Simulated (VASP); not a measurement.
A run of VASP 6.6.1 is set up as follows.

INCAR

```
SYSTEM = Ca3GeN
PREC     = Accurate       ! precision mode
ENCUT    = 520            ! plane-wave cutoff, eV
EDIFF    = 1E-7           ! SCF threshold, eV
ISMEAR   = 0              ! smearing method
SIGMA    = 0.1            ! smearing width, eV
LREAL    = .FALSE.        ! projectors in reciprocal space
LASPH    = .TRUE.         ! aspherical terms in the spheres
NELM     = 60             ! most SCF steps
ALGO     = Normal         ! electronic algorithm
ISIF     = 2              ! what is computed and relaxed
LWAVE    = .FALSE.        ! write WAVECAR
LCHARG   = .FALSE.        ! write CHGCAR
GGA      = PS             ! functional
NBANDS   = 32             ! bands
```

The input KPOINTS:

```
regular mesh
0
G
  8 8 8
  0 0 0
```

The input POSCAR:

```
Ca3GeN
1.0
    4.6576890864      0.0000000000      0.0000000000
    0.0000000000      4.6576890864      0.0000000000
    0.0000000000      0.0000000000      4.6576890864
Ca Ge N
3 1 1
Direct
    0.0000000000      0.5000000000      0.5000000000
    0.5000000000      0.0000000000      0.5000000000
    0.5000000000      0.5000000000      0.0000000000
    0.0000000000      0.0000000000      0.0000000000
    0.5000000000      0.5000000000      0.5000000000
```

Potentials or basis: VASP PAW PBE potentials, release 64 (Ca_sv, Ge_d, N).

Run with:

```bash
$ cat potpaw_PBE.64/Ca_sv/POTCAR potpaw_PBE.64/Ge_d/POTCAR potpaw_PBE.64/N/POTCAR > POTCAR
$ mpirun -np 1 vasp_std > vasp.out
```

Task: What does it give for the pressure?

Result: 4.5 GPa.

Task: Predict the band gap on the k mesh.

Result: Zero (an odd number of electrons rules out a gap without spin polarisation).

Caveat: the pressure is far from zero, so the cell isn’t at rest at this level; the potentials were made for another functional, which shifts forces and pressure.

The PBEsol single point behind this (5 atoms in its input) needed 50 s (wall time) on one MPI rank of Intel Xeon 6975P-C (Granite Rapids). The host was shared with other jobs, which can slow a run.
